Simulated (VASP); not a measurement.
# BaHI (P4/nmm) in VASP: a series of runs

The runs below take BaHI through single point, with LDA.

Everything below comes from runs of VASP 6.6.1. Logs are shortened: lines on timing, memory, paths and dates and some standing lists are left out, and cuts for length are marked.

### Step 1. The crystal as given

It takes space group P4/nmm (No. 129, tetragonal). The conventional cell has a = 4.828 Å, b = 4.828 Å, c = 7.867 Å, α = 90.00°, β = 90.00°, γ = 90.00°. Around Ba (site symmetry 4mm) lie 4 H at 2.84 Å. H (site symmetry -4m2) has 4 Ba at 2.84 Å as nearest neighbours. I (site symmetry 4mm) has 4 H at 3.49 Å and 5 Ba at 3.56 to 3.85 Å as nearest neighbours.

### Step 2. Single point, LDA

INCAR

```
SYSTEM = BaHI
PREC = Accurate
ENCUT = 520
EDIFF = 1E-6
ISMEAR = 0
SIGMA = 0.01
LREAL = .False.
LASPH = .True.
NELM = 100
ALGO = Normal
ISIF = 2
LWAVE = .False.
LCHARG = .False.
NBANDS = 27
```

KPOINTS

```
Automatic mesh
0
Gamma
  4 4 3
  0 0 0
```

POSCAR

```
BaHI
1.0
    4.8280000000      0.0000000000      0.0000000000
    0.0000000000      4.8280000000      0.0000000000
    0.0000000000      0.0000000000      7.8670000000
Ba H I
2 2 2
Direct
    0.0000000000      0.5000000000      0.1900000000
    0.5000000000      0.0000000000      0.8100000000
    0.0000000000      0.0000000000      0.0000000000
    0.5000000000      0.5000000000      0.0000000000
    0.0000000000      0.5000000000      0.6800000000
    0.5000000000      0.0000000000      0.3200000000
```

Potentials or basis: VASP PAW LDA potentials, release 64 (Ba_sv, H, I).

On the command line:

```
> cat potpaw_LDA.64/Ba_sv/POTCAR potpaw_LDA.64/H/POTCAR potpaw_LDA.64/I/POTCAR > POTCAR
> mpirun -np 1 vasp_std > vasp.out
```

OUTCAR:

```text
SYSTEM = BaHI
   PREC = Accurate
   ENCUT = 520
   EDIFF = 1E-6
   ISMEAR = 0
   LREAL = .False.
   LASPH = .True.
   NELM = 100
   ISIF = 2

 ion  position               nearest neighbor table
   1  0.000  0.500  0.190-   6 3.56   6 3.56   6 3.56   6 3.56   5 3.85   5 4.01   2 4.54   2 4.54
                             2 4.54   2 4.54
   2  0.500  0.000  0.810-   5 3.56   5 3.56   5 3.56   5 3.56   6 3.85   6 4.01   1 4.54   1 4.54
                             1 4.54   1 4.54
   3  0.000  0.000  0.000-
   4  0.500  0.500  0.000-
   5  0.000  0.500  0.680-   2 3.56   2 3.56   2 3.56   2 3.56   1 3.85   1 4.01
   6  0.500  0.000  0.320-   1 3.56   1 3.56   1 3.56   1 3.56   2 3.85   2 4.01

  LATTYP: Found a simple tetragonal cell.
 ALAT       =     4.8280000000
 C/A-ratio  =     1.6294531897

  Lattice vectors:

 A1 = (   4.8280000000,   0.0000000000,   0.0000000000)
 A2 = (   0.0000000000,   4.8280000000,   0.0000000000)
 A3 = (   0.0000000000,   0.0000000000,   7.8670000000)

Analysis of symmetry for initial positions (statically):
=====================================================================
 Subroutine PRICEL returns:
 Original cell was already a primitive cell.

 Routine SETGRP: Setting up the symmetry group for a
 simple tetragonal supercell.

 Subroutine GETGRP returns: Found 16 space group operations
 (whereof  8 operations were pure point group operations)
 out of a pool of 16 trial point group operations.

The static configuration has the point symmetry D_2d.
 The point group associated with its full space group is D_4h.

Analysis of symmetry for dynamics (positions and initial velocities):
=====================================================================
 Subroutine PRICEL returns:
 Original cell was already a primitive cell.

 Routine SETGRP: Setting up the symmetry group for a
 simple tetragonal supercell.

 Subroutine GETGRP returns: Found 16 space group operations
 (whereof  8 operations were pure point group operations)
 out of a pool of 16 trial point group operations.

The dynamic configuration has the point symmetry D_2d.
 The point group associated with its full space group is D_4h.

 Subroutine INISYM returns: Found 16 space group operations
 (whereof  8 operations are pure point group operations),
 and found     1 'primitive' translations

----------------------------------------------------------------------------------------

                                     Primitive cell

  volume of cell :     183.3765

  direct lattice vectors                    reciprocal lattice vectors
     4.828000000  0.000000000  0.000000000     0.207125104  0.000000000  0.000000000
     0.000000000  4.828000000  0.000000000     0.000000000  0.207125104  0.000000000
     0.000000000  0.000000000  7.867000000     0.000000000  0.000000000  0.127113258

  length of vectors
     4.828000000  4.828000000  7.867000000     0.207125104  0.207125104  0.127113258

  position of ions in fractional coordinates (direct lattice)
     0.000000000  0.500000000  0.190000000
     0.500000000  0.000000000  0.810000000
     0.000000000  0.000000000  0.000000000
     0.500000000  0.500000000  0.000000000
     0.000000000  0.500000000  0.680000000
     0.500000000  0.000000000  0.320000000

  ion indices of the primitive-cell ions
   primitive index   ion index
                 1           1
                 2           2
                 3           3
                 4           4
                 5           5
                 6           6

----------------------------------------------------------------------------------------

 KPOINTS: Automatic mesh

Automatic generation of k-mesh.
 Grid dimensions read from file:
 generate k-points for:    4    4    3

 Generating k-lattice:

  Cartesian coordinates                     Fractional coordinates (reciprocal lattice)
     0.051781276  0.000000000  0.000000000     0.250000000  0.000000000  0.000000000
     0.000000000  0.051781276  0.000000000     0.000000000  0.250000000  0.000000000
     0.000000000  0.000000000  0.042371086     0.000000000  0.000000000  0.333333333

  Length of vectors
     0.051781276  0.051781276  0.042371086

  Shift w.r.t. Gamma in fractional coordinates (k-lattice)
     0.000000000  0.000000000  0.000000000

 Subroutine IBZKPT returns following result:
 ===========================================

 Found     12 irreducible k-points:

 Following reciprocal coordinates:
            Coordinates               Weight
  0.000000  0.000000  0.000000      1.000000
  0.250000  0.000000  0.000000      4.000000
  0.500000  0.000000  0.000000      2.000000
  0.250000  0.250000  0.000000      4.000000
  0.500000  0.250000  0.000000      4.000000
  0.500000  0.500000  0.000000      1.000000
  0.000000  0.000000  0.333333      2.000000
  0.250000  0.000000  0.333333      8.000000
  0.500000  0.000000  0.333333      4.000000
  0.250000  0.250000  0.333333      8.000000
  0.500000  0.250000  0.333333      8.000000
  0.500000  0.500000  0.333333      2.000000
   k-points           NKPTS =     12   k-points in BZ     NKDIM =     12   number of bands    NBANDS=     27
   number of dos      NEDOS =    301   number of ions     NIONS =      6
   total plane-waves  NPLWV =  77760
   dimension x,y,z NGX =    36 NGY =   36 NGZ =   60
   dimension x,y,z NGXF=    72 NGYF=   72 NGZF=  120
   ions per type =               2   2   2
   NGX,Y,Z   is equivalent  to a cutoff of  12.40, 12.40, 12.68 a.u.
   NGXF,Y,Z  is equivalent  to a cutoff of  24.79, 24.79, 25.36 a.u.
 SYSTEM =  BaHI
   PREC   = accura    normal or accurate (medium, high low for compatibility)
   ISTART =      0    job   : 0-new  1-cont  2-samecut
   ICHARG =      2    charge: 1-file 2-atom 10-const
   ISPIN  =      1    spin polarized calculation?
   LNONCOLLINEAR =      F non collinear calculations
   LSORBIT =      F    spin-orbit coupling
   LASPH  =      T    aspherical Exc in radial PAW
   ENCUT  =  520.0 eV  38.22 Ry    6.18 a.u.   8.98  8.98 14.63*2*pi/ulx,y,z
   NELM   =    100;   NELMIN=  2; NELMDL= -5     # of ELM steps
   EDIFF  = 0.1E-05   stopping-criterion for ELM
   LREAL  =      F    real-space projection
   EDIFFG = 0.1E-04   stopping-criterion for IOM
   NSW    =      0    number of steps for IOM
   IBRION =     -1    ionic relax: 0-MD 1-quasi-New 2-CG
   NFREE  =      0    steps in history (QN), initial steepest desc. (CG)
   ISIF   =      2    stress and relaxation
   ISYM   =      2    0-nonsym 1-usesym 2-fastsym
   POTIM  = 0.5000    time-step for ionic-motion
   TEBEG  =    0.0;   TEEND  =   0.0 temperature during run
   PSTRESS=    0.0 pullay stress
   NELECT =      36.0000    total number of electrons
   NUPDOWN=      -1.0000    fix difference up-down
   EMIN   =  10.00;   EMAX   =-10.00  energy-range for DOS
   EFERMI =   0.00;   METHOD = LEGACY
   ISMEAR =     0;   SIGMA  =   0.01  broadening in eV -4-tet -1-fermi 0-gaus
   EFERMI_NEDOS =   21; number of points for ismear=-14 and -15
   IALGO  =     38    algorithm
   IMIX   =      4    mixing-type and parameters
     AMIX     =   0.40;   BMIX     =  1.00
     AMIX_MAG =   1.60;   BMIX_MAG =  1.00
  volume/ion in A,a.u.               =      30.56       206.25
  Fermi-wavevector in a.u.,A,eV,Ry     =   0.951469  1.798015 12.317251  0.905292
  Thomas-Fermi vector in A             =   2.079941
   LORBIT       =      0    0 simple, 1 ext, 2 COOP (PROOUT), +10 PAW based schemes
   GGA     = CA    functional components
   LHFCALC =     F    Hartree Fock is set to
   AEXX    =    0.0000 exact exchange contribution
   IVDW    =     0    specifies the selected vdW correction
   LEPSILON=     F    determine dielectric tensor
   LRPA    =     F    only Hartree local field effects (RPA)
 non-spin polarized calculation
 Gauss-broadening in eV      SIGMA  =   0.01
  energy-cutoff  :      520.00
  volume of cell :      183.38
 maximum number of plane-waves:      4960
 NGX is ok and might be reduce to    36
   NGX = 17   NGY = 17   NGZ = 29

 number of electron      36.0000000 magnetization

 Free energy of the ion-electron system (eV)
  ---------------------------------------------------
  ext. energy  EPLUGINS =         0.00000000
  ---------------------------------------------------
  free energy    TOTEN  =       -22.75322870 eV

  energy without entropy =      -22.75322870  energy(sigma->0) =      -22.75322870

 E-fermi :   1.7174     XC(G=0):  -8.6117

 val. band max:        1.6616635998   @ k =   0.0000   0.0000   0.3333
 cond. band min:       4.0725023219   @ k =   0.0000   0.0000   0.3333
 fundamental gap:      2.4108387221
 Fermi energy:         1.7174074570

 k-point     1 :       0.0000    0.0000    0.0000
  band No.  band energies     occupation
      1     -25.1034      2.00000
      2     -25.0787      2.00000
      3     -10.7274      2.00000
      4     -10.4602      2.00000
      5     -10.3112      2.00000
      6     -10.3112      2.00000
[... 19 lines left out ...]
     26       6.2522      0.00000
     27       6.4449      0.00000

 k-point     2 :       0.2500    0.0000    0.0000
  band No.  band energies     occupation
      1     -25.0966      2.00000
      2     -25.0790      2.00000
      3     -10.8230      2.00000
      4     -10.7896      2.00000
      5     -10.4532      2.00000
      6     -10.2827      2.00000
[... 19 lines left out ...]
     26       6.6762      0.00000
     27       6.9501      0.00000

 k-point     3 :       0.5000    0.0000    0.0000
  band No.  band energies     occupation
      1     -25.0845      2.00000
      2     -25.0845      2.00000
      3     -10.9743      2.00000
      4     -10.9743      2.00000
      5     -10.3405      2.00000
      6     -10.3405      2.00000
[... 234 lines left out ...]
      1     -25.0815      2.00000
      2     -25.0815      2.00000
      3     -10.8463      2.00000
      4     -10.8463      2.00000
      5     -10.3372      2.00000
      6     -10.3372      2.00000
[... 19 lines left out ...]
     26       7.3418      0.00000
     27       7.3633      0.00000

 k-point    12 :       0.5000    0.5000    0.3333
  band No.  band energies     occupation
      1     -25.0785      2.00000
      2     -25.0785      2.00000
      3     -10.4964      2.00000
      4     -10.4964      2.00000
      5     -10.4645      2.00000
      6     -10.4645      2.00000
[... 19 lines left out ...]
     26       7.3393      0.00000
     27       7.6747      0.00000

------------------------ aborting loop because EDIFF is reached ----------------------------------------

  FORCE on cell =-STRESS in cart. coord.  units (eV):
  Direction    XX          YY          ZZ          XY          YZ          ZX
  --------------------------------------------------------------------------------------
  -------------------------------------------------------------------------------------
  Total       -3.7306029     -3.7306029     -3.4962655      0.0000000      0.0000000      0.0000000
  in kB      -32.5946204    -32.5946204    -30.5471930      0.0000000      0.0000000      0.0000000
  external PRESSURE =     -31.9121446 kB  Pullay stress =       0.0000000 kB

 VOLUME and BASIS-vectors are now :
 -----------------------------------------------------------------------------
  energy-cutoff  :      520.00
  volume of cell :      183.38
      direct lattice vectors                 reciprocal lattice vectors
     4.828000000  0.000000000  0.000000000     0.207125104  0.000000000  0.000000000
     0.000000000  4.828000000  0.000000000     0.000000000  0.207125104  0.000000000
     0.000000000  0.000000000  7.867000000     0.000000000  0.000000000  0.127113258

 POSITION                                       TOTAL-FORCE (eV/Angst)
 -----------------------------------------------------------------------------------
      0.00000      2.41400      1.49473         0.000000     -0.000000     -0.552948
      2.41400      0.00000      6.37227        -0.000000     -0.000000      0.552948
      0.00000      0.00000      0.00000        -0.000000     -0.000000      0.000000
      2.41400      2.41400      0.00000         0.000000      0.000000      0.000000
      0.00000      2.41400      5.34956        -0.000000     -0.000000     -0.336314
      2.41400      0.00000      2.51744         0.000000     -0.000000      0.336314
 -----------------------------------------------------------------------------------
    total drift:                                0.000000      0.000000      0.000000

  FREE ENERGIE OF THE ION-ELECTRON SYSTEM (eV)
  ---------------------------------------------------
  free  energy   TOTEN  =       -22.7532287008 eV

  energy  without entropy=      -22.7532287008  energy(sigma->0) =      -22.75322870
```

Wall time 37 s (1 thread of Intel Xeon Platinum 8488C (Sapphire Rapids), shared host); peak memory 0.24 GiB.

Results:

```
Free energy            : -22.7532 eV
Pressure               : -3.2 GPa
Largest force          : 0.553 eV/Å
Band gap on the k mesh : 2.41 eV, direct
```

Forces in eV/Å, atoms in the order of the input:
```
Ba   0.000  0.000 -0.553
Ba   0.000  0.000  0.553
H    0.000  0.000  0.000
H    0.000  0.000  0.000
I    0.000  0.000 -0.336
I    0.000  0.000  0.336
```

Stress tensor (GPa, compression positive):
```
-3.26  0.00  0.00
 0.00 -3.26  0.00
 0.00  0.00 -3.05
```

Caveat: spin-orbit coupling is left out, which moves the levels of the heavy elements; an odd mesh through Γ misses points on the zone boundary, where band edges often lie.

### Step 3. Single point, LDA

INCAR

```
ALGO = Normal
EDIFF = 1E-7
ENCUT = 520
GGA = CA
ISIF = 2
ISMEAR = 0
LASPH = T
LCHARG = T
LELF = T
LREAL = F
LVHAR = T
LWAVE = F
NBANDS = 27
NELM = 100
PREC = Accurate
SIGMA = 0.01
```

KPOINTS

```
k-points
0
Gamma
  4 4 3
```

POSCAR: that of step 2 with these lines changed.

```diff
@@ -10,3 +10,3 @@
     0.5000000000      0.0000000000      0.8100000000
-    0.0000000000      0.0000000000      0.0000000000
+    0.0000000000      0.0062137531      0.0000000000
     0.5000000000      0.5000000000      0.0000000000
```

Potentials or basis: VASP PAW LDA potentials, release 64 (Ba_sv, H, I).

On the command line:

```
> cat potpaw_LDA.64/Ba_sv/POTCAR potpaw_LDA.64/H/POTCAR potpaw_LDA.64/I/POTCAR > POTCAR
> mpirun -np 1 vasp_std > vasp.out
```

Wall time 68 s (1 thread of Intel Xeon Platinum 8488C (Sapphire Rapids), shared host); peak memory 0.28 GiB.

Results (log left out):

* Free energy: -22.7527 eV
* Pressure: -3.2 GPa
* Largest force: 0.553 eV/Å
* Band gap on the k mesh: 2.41 eV, direct

Forces on the atoms (eV/Å):
```
Ba   0.000  0.006 -0.552
Ba   0.000  0.014  0.553
H    0.000 -0.034 -0.001
H    0.000  0.003  0.000
I    0.000  0.008 -0.337
I    0.000  0.002  0.336
```

Stress tensor (GPa, compression positive):
```
-3.26  0.00  0.00
 0.00 -3.26 -0.03
 0.00 -0.03 -3.05
```

Levels at points of the mesh, in eV from the valence-band top:
```csv
k point,band 16,band 17,band 18,band 19,band 20,band 21
"(0.00, 0.00, 0.00)",-1.37,-0.94,-0.81,2.72,3.56,3.57
"(0.50, 0.00, 0.00)",-1.97,-0.21,-0.21,3.50,3.50,3.79
"(0.00, 0.50, 0.00)",-1.97,-0.22,-0.21,3.50,3.51,3.79
"(0.50, 0.50, 0.00)",-1.79,-0.89,-0.89,3.27,3.27,5.26
```

Caveat: spin-orbit coupling is left out, which moves the levels of the heavy elements; an odd mesh through Γ misses points on the zone boundary, where band edges often lie.
